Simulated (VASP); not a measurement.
# Na2MoO4 (Na2MoO4 (Fd-3m)) (Fd-3m) in VASP: single point with PBEsol

Aim: the single point of Na2MoO4 (Na2MoO4 (Fd-3m)) with PBEsol.

All numbers are computed with VASP 6.6.1; they aren't measurements. Logs are shortened: lines on timing, memory, paths and dates and some standing lists are left out, and cuts for length are marked.

**1. The cell of the first run**

The structure is cubic, space group Fd-3m (No. 227). Conventional cell: a = 9.086 Å, b = 9.086 Å, c = 9.086 Å, α = 90.00°, β = 90.00°, γ = 90.00°. Within 3.2 Å of Na (site symmetry -3m) lie 6 O at 2.39 Å. Within 2.4 Å of Mo (site symmetry -43m) lie 4 O at 1.77 Å. Within 2.4 Å of O (site symmetry 3m) lie 1 Mo at 1.77 Å and 3 Na at 2.39 Å.

**2. Single point, PBEsol**

The input, INCAR:

```
PREC = Accurate
ENCUT = 520
EDIFF = 1E-7
ISMEAR = 0
SIGMA = 0.01
LREAL = False
LASPH = True
NELM = 60
ALGO = Normal
ISIF = 2
LWAVE = False
LCHARG = True
GGA = PS
LELF = True
LVHAR = True
NBANDS = 65
```

The input, KPOINTS:

```
Automatic mesh
0
Gamma
  5 5 5
```

The input, POSCAR:

```
Na2MoO4
1.0
    0.0000000000      4.5428651918      4.5428651918
    4.5428651918      0.0000000000      4.5428651918
    4.5428651918      4.5428651918      0.0000000000
Na Mo O
4 2 8
Direct
    0.1250000000      0.1250000000      0.1250000000
    0.6250000000      0.1250000000      0.1250000000
    0.1250000000      0.1250000000      0.6250000000
    0.1250000000      0.6250000000      0.1250000000
    0.5000000000      0.5000000000      0.5000000000
    0.7500000000      0.7500000000      0.7500000000
    0.8627575885      0.8627575885      0.8627575885
    0.8382727655      0.3872424115      0.3872424115
    0.3872424115      0.3872424115      0.8382727655
    0.3872424115      0.8382727655      0.3872424115
    0.8627575885      0.8627575885      0.4117272345
    0.8627575885      0.4117272345      0.8627575885
    0.3872424115      0.3872424115      0.3872424115
    0.4117272345      0.8627575885      0.8627575885
```

Potentials or basis: VASP PAW PBE potentials, release 64 (Na_pv, Mo_sv, O).

The run is started by

```bash
> cat potpaw_PBE.64/Na_pv/POTCAR potpaw_PBE.64/Mo_sv/POTCAR potpaw_PBE.64/O/POTCAR > POTCAR
> mpirun -np 1 vasp_std > vasp.out
```

OUTCAR:

```text
PREC = Accurate
   ENCUT = 520
   EDIFF = 1E-7
   ISMEAR = 0
   LREAL = False
   LASPH = True
   NELM = 60
   ISIF = 2
   GGA = PS

 ion  position               nearest neighbor table
   1  0.125  0.125  0.125-
   2  0.625  0.125  0.125-
   3  0.125  0.125  0.625-
   4  0.125  0.625  0.125-
   5  0.500  0.500  0.500-   8 1.77   9 1.77  10 1.77  13 1.77
   6  0.750  0.750  0.750-  11 1.77  12 1.77  14 1.77   7 1.77
   7  0.863  0.863  0.863-   6 1.77
   8  0.838  0.387  0.387-   5 1.77
   9  0.387  0.387  0.838-   5 1.77
  10  0.387  0.838  0.387-   5 1.77
  11  0.863  0.863  0.412-   6 1.77
  12  0.863  0.412  0.863-   6 1.77
  13  0.387  0.387  0.387-   5 1.77
  14  0.412  0.863  0.863-   6 1.77

  LATTYP: Found a face centered cubic cell.
 ALAT       =     9.0857303836

  Lattice vectors:

 A1 = (   0.0000000000,   4.5428651918,   4.5428651918)
 A2 = (   4.5428651918,   0.0000000000,   4.5428651918)
 A3 = (   4.5428651918,   4.5428651918,   0.0000000000)

Analysis of symmetry for initial positions (statically):
=====================================================================
 Subroutine PRICEL returns:
 Original cell was already a primitive cell.

 Routine SETGRP: Setting up the symmetry group for a
 face centered cubic supercell.

 Subroutine GETGRP returns: Found 48 space group operations
 (whereof 24 operations were pure point group operations)
 out of a pool of 48 trial point group operations.

The static configuration has the point symmetry T_d .
 The point group associated with its full space group is O_h .

Analysis of symmetry for dynamics (positions and initial velocities):
=====================================================================
 Subroutine PRICEL returns:
 Original cell was already a primitive cell.

 Routine SETGRP: Setting up the symmetry group for a
 face centered cubic supercell.

 Subroutine GETGRP returns: Found 48 space group operations
 (whereof 24 operations were pure point group operations)
 out of a pool of 48 trial point group operations.

The dynamic configuration has the point symmetry T_d .
 The point group associated with its full space group is O_h .

 Subroutine INISYM returns: Found 48 space group operations
 (whereof 24 operations are pure point group operations),
[... 115 lines left out ...]
   PSTRESS=    0.0 pullay stress
   NELECT =     104.0000    total number of electrons
   NUPDOWN=      -1.0000    fix difference up-down
   EMIN   =  10.00;   EMAX   =-10.00  energy-range for DOS
   EFERMI =   0.00;   METHOD = LEGACY
   ISMEAR =     0;   SIGMA  =   0.01  broadening in eV -4-tet -1-fermi 0-gaus
   EFERMI_NEDOS =   21; number of points for ismear=-14 and -15
   IALGO  =     38    algorithm
   IMIX   =      4    mixing-type and parameters
     AMIX     =   0.40;   BMIX     =  1.00
     AMIX_MAG =   1.60;   BMIX_MAG =  1.00
  volume/ion in A,a.u.               =      13.39        90.38
  Fermi-wavevector in a.u.,A,eV,Ry     =   1.345074  2.541821 24.615979  1.809223
  Thomas-Fermi vector in A             =   2.473016
   LORBIT       =      0    0 simple, 1 ext, 2 COOP (PROOUT), +10 PAW based schemes
   GGA     = PS    functional components
   LHFCALC =     F    Hartree Fock is set to
   AEXX    =    0.0000 exact exchange contribution
   IVDW    =     0    specifies the selected vdW correction
   LEPSILON=     F    determine dielectric tensor
   LRPA    =     F    only Hartree local field effects (RPA)
 non-spin polarized calculation
 Gauss-broadening in eV      SIGMA  =   0.01
  energy-cutoff  :      520.00
  volume of cell :      187.51
 maximum number of plane-waves:      5058
   NGX = 23   NGY = 23   NGZ = 23

 number of electron     103.9999961 magnetization

 Free energy of the ion-electron system (eV)
  ---------------------------------------------------
  ext. energy  EPLUGINS =         0.00000000
  ---------------------------------------------------
  free energy    TOTEN  =       -99.90011494 eV

  energy without entropy =      -99.90011494  energy(sigma->0) =      -99.90011494

 E-fermi :   0.7176     XC(G=0):  -9.8411

 val. band max:        0.6423641525   @ k =   0.0000   0.0000   0.0000
 cond. band min:       5.0941987559   @ k =   0.2000   0.2000   0.0000
 fundamental gap:      4.4518346033
 Fermi energy:         0.7175769871

 k-point     1 :       0.0000    0.0000    0.0000
  band No.  band energies     occupation
      1     -59.5288      2.00000
      2     -59.5275      2.00000
      3     -33.9036      2.00000
      4     -33.9036      2.00000
      5     -33.9036      2.00000
      6     -33.8957      2.00000
[... 659 lines left out ...]
     63       8.3014      0.00000
     64       9.6248      0.00000
 [bands above 64 left out]

------------------------ aborting loop because EDIFF is reached ----------------------------------------

  FORCE on cell =-STRESS in cart. coord.  units (eV):
  Direction    XX          YY          ZZ          XY          YZ          ZX
  --------------------------------------------------------------------------------------
  -------------------------------------------------------------------------------------
  Total        0.4310818      0.4310818      0.4310818      0.0000000      0.0000000      0.0000000
  in kB        3.6834154      3.6834154      3.6834154      0.0000000      0.0000000      0.0000000
  external PRESSURE =       3.6834154 kB  Pullay stress =       0.0000000 kB

 VOLUME and BASIS-vectors are now :
 -----------------------------------------------------------------------------
  energy-cutoff  :      520.00
  volume of cell :      187.51
      direct lattice vectors                 reciprocal lattice vectors
     0.000000000  4.542865192  4.542865192    -0.110062698  0.110062698  0.110062698
     4.542865192  0.000000000  4.542865192     0.110062698 -0.110062698  0.110062698
     4.542865192  4.542865192  0.000000000     0.110062698  0.110062698 -0.110062698

 POSITION                                       TOTAL-FORCE (eV/Angst)
 -----------------------------------------------------------------------------------
      1.13572      1.13572      1.13572         0.000000      0.000000      0.000000
      1.13572      3.40715      3.40715         0.000000      0.000000      0.000000
      3.40715      3.40715      1.13572         0.000000      0.000000      0.000000
      3.40715      1.13572      3.40715         0.000000      0.000000      0.000000
      4.54287      4.54287      4.54287         0.000000      0.000000      0.000000
      6.81430      6.81430      6.81430         0.000000      0.000000      0.000000
      7.83878      7.83878      7.83878         0.050483      0.050483      0.050483
      3.51838      5.56735      5.56735        -0.050483      0.050483      0.050483
      5.56735      5.56735      3.51838         0.050483      0.050483     -0.050483
      5.56735      3.51838      5.56735         0.050483     -0.050483      0.050483
      5.78981      5.78981      7.83878        -0.050483     -0.050483      0.050483
      5.78981      7.83878      5.78981        -0.050483      0.050483     -0.050483
      3.51838      3.51838      3.51838        -0.050483     -0.050483     -0.050483
      7.83878      5.78981      5.78981         0.050483     -0.050483     -0.050483
 -----------------------------------------------------------------------------------
    total drift:                               -0.000000     -0.000000      0.000000

  FREE ENERGIE OF THE ION-ELECTRON SYSTEM (eV)
  ---------------------------------------------------
  free  energy   TOTEN  =       -99.9001149448 eV

  energy  without entropy=      -99.9001149448  energy(sigma->0) =      -99.90011494
```

OSZICAR:

```text
N       E                     dE             d eps       ncg     rms          rms(c)
DAV:   1     0.149820113449E+04    0.14982E+04   -0.54570E+04  1308   0.186E+03
DAV:   2     0.959104745101E+02   -0.14023E+04   -0.13446E+04  1396   0.544E+02
DAV:   3    -0.110474132485E+03   -0.20638E+03   -0.20099E+03  1455   0.211E+02
DAV:   4    -0.121942625643E+03   -0.11468E+02   -0.11305E+02  1527   0.530E+01
DAV:   5    -0.122302045529E+03   -0.35942E+00   -0.35815E+00  1584   0.948E+00    0.897E+01
DAV:   6    -0.103277821435E+03    0.19024E+02   -0.10715E+02  1623   0.542E+01    0.165E+01
DAV:   7    -0.100797583780E+03    0.24802E+01   -0.29057E+01  1414   0.292E+01    0.252E+01
DAV:   8    -0.999241583266E+02    0.87343E+00   -0.29191E+00  1339   0.972E+00    0.473E+00
DAV:   9    -0.999073130942E+02    0.16845E-01   -0.21975E-01  1688   0.241E+00    0.161E+00
DAV:  10    -0.999029960739E+02    0.43170E-02   -0.61252E-02  1413   0.154E+00    0.931E-01
DAV:  11    -0.999002298626E+02    0.27662E-02   -0.86079E-03  1431   0.575E-01    0.120E-01
DAV:  12    -0.999001124438E+02    0.11742E-03   -0.14139E-03  1670   0.179E-01    0.733E-02
DAV:  13    -0.999001227816E+02   -0.10338E-04   -0.99999E-05  1486   0.629E-02    0.714E-02
DAV:  14    -0.999001175525E+02    0.52291E-05   -0.72191E-05  1462   0.373E-02    0.324E-02
DAV:  15    -0.999001149921E+02    0.25604E-05   -0.12316E-05  1510   0.183E-02    0.335E-03
DAV:  16    -0.999001149448E+02    0.47390E-07   -0.54289E-07  1424   0.473E-03
   1 F= -.99900115E+02 E0= -.99900115E+02  d E =-.365775E-28
```

It took 1.7 min on 1 thread of Intel Xeon Platinum 8488C (Sapphire Rapids), shared host; peak memory 0.37 GiB.

What came out:

* Free energy: -99.9001 eV
* Pressure: 0.4 GPa
* Largest force: 0.087 eV/Å
* Band gap on the k mesh: 4.45 eV, indirect (least direct gap 4.47 eV)

Forces on the atoms (eV/Å):
```
Na   0.000  0.000  0.000
Na   0.000  0.000  0.000
Na   0.000  0.000  0.000
Na   0.000  0.000  0.000
Mo   0.000  0.000  0.000
Mo   0.000  0.000  0.000
O    0.050  0.050  0.050
O   -0.050  0.050  0.050
O    0.050  0.050 -0.050
O    0.050 -0.050  0.050
O   -0.050 -0.050  0.050
O   -0.050  0.050 -0.050
O   -0.050 -0.050 -0.050
O    0.050 -0.050 -0.050
```

Caveat: the PAW data sets were made with another functional, which shifts forces and pressure a little.
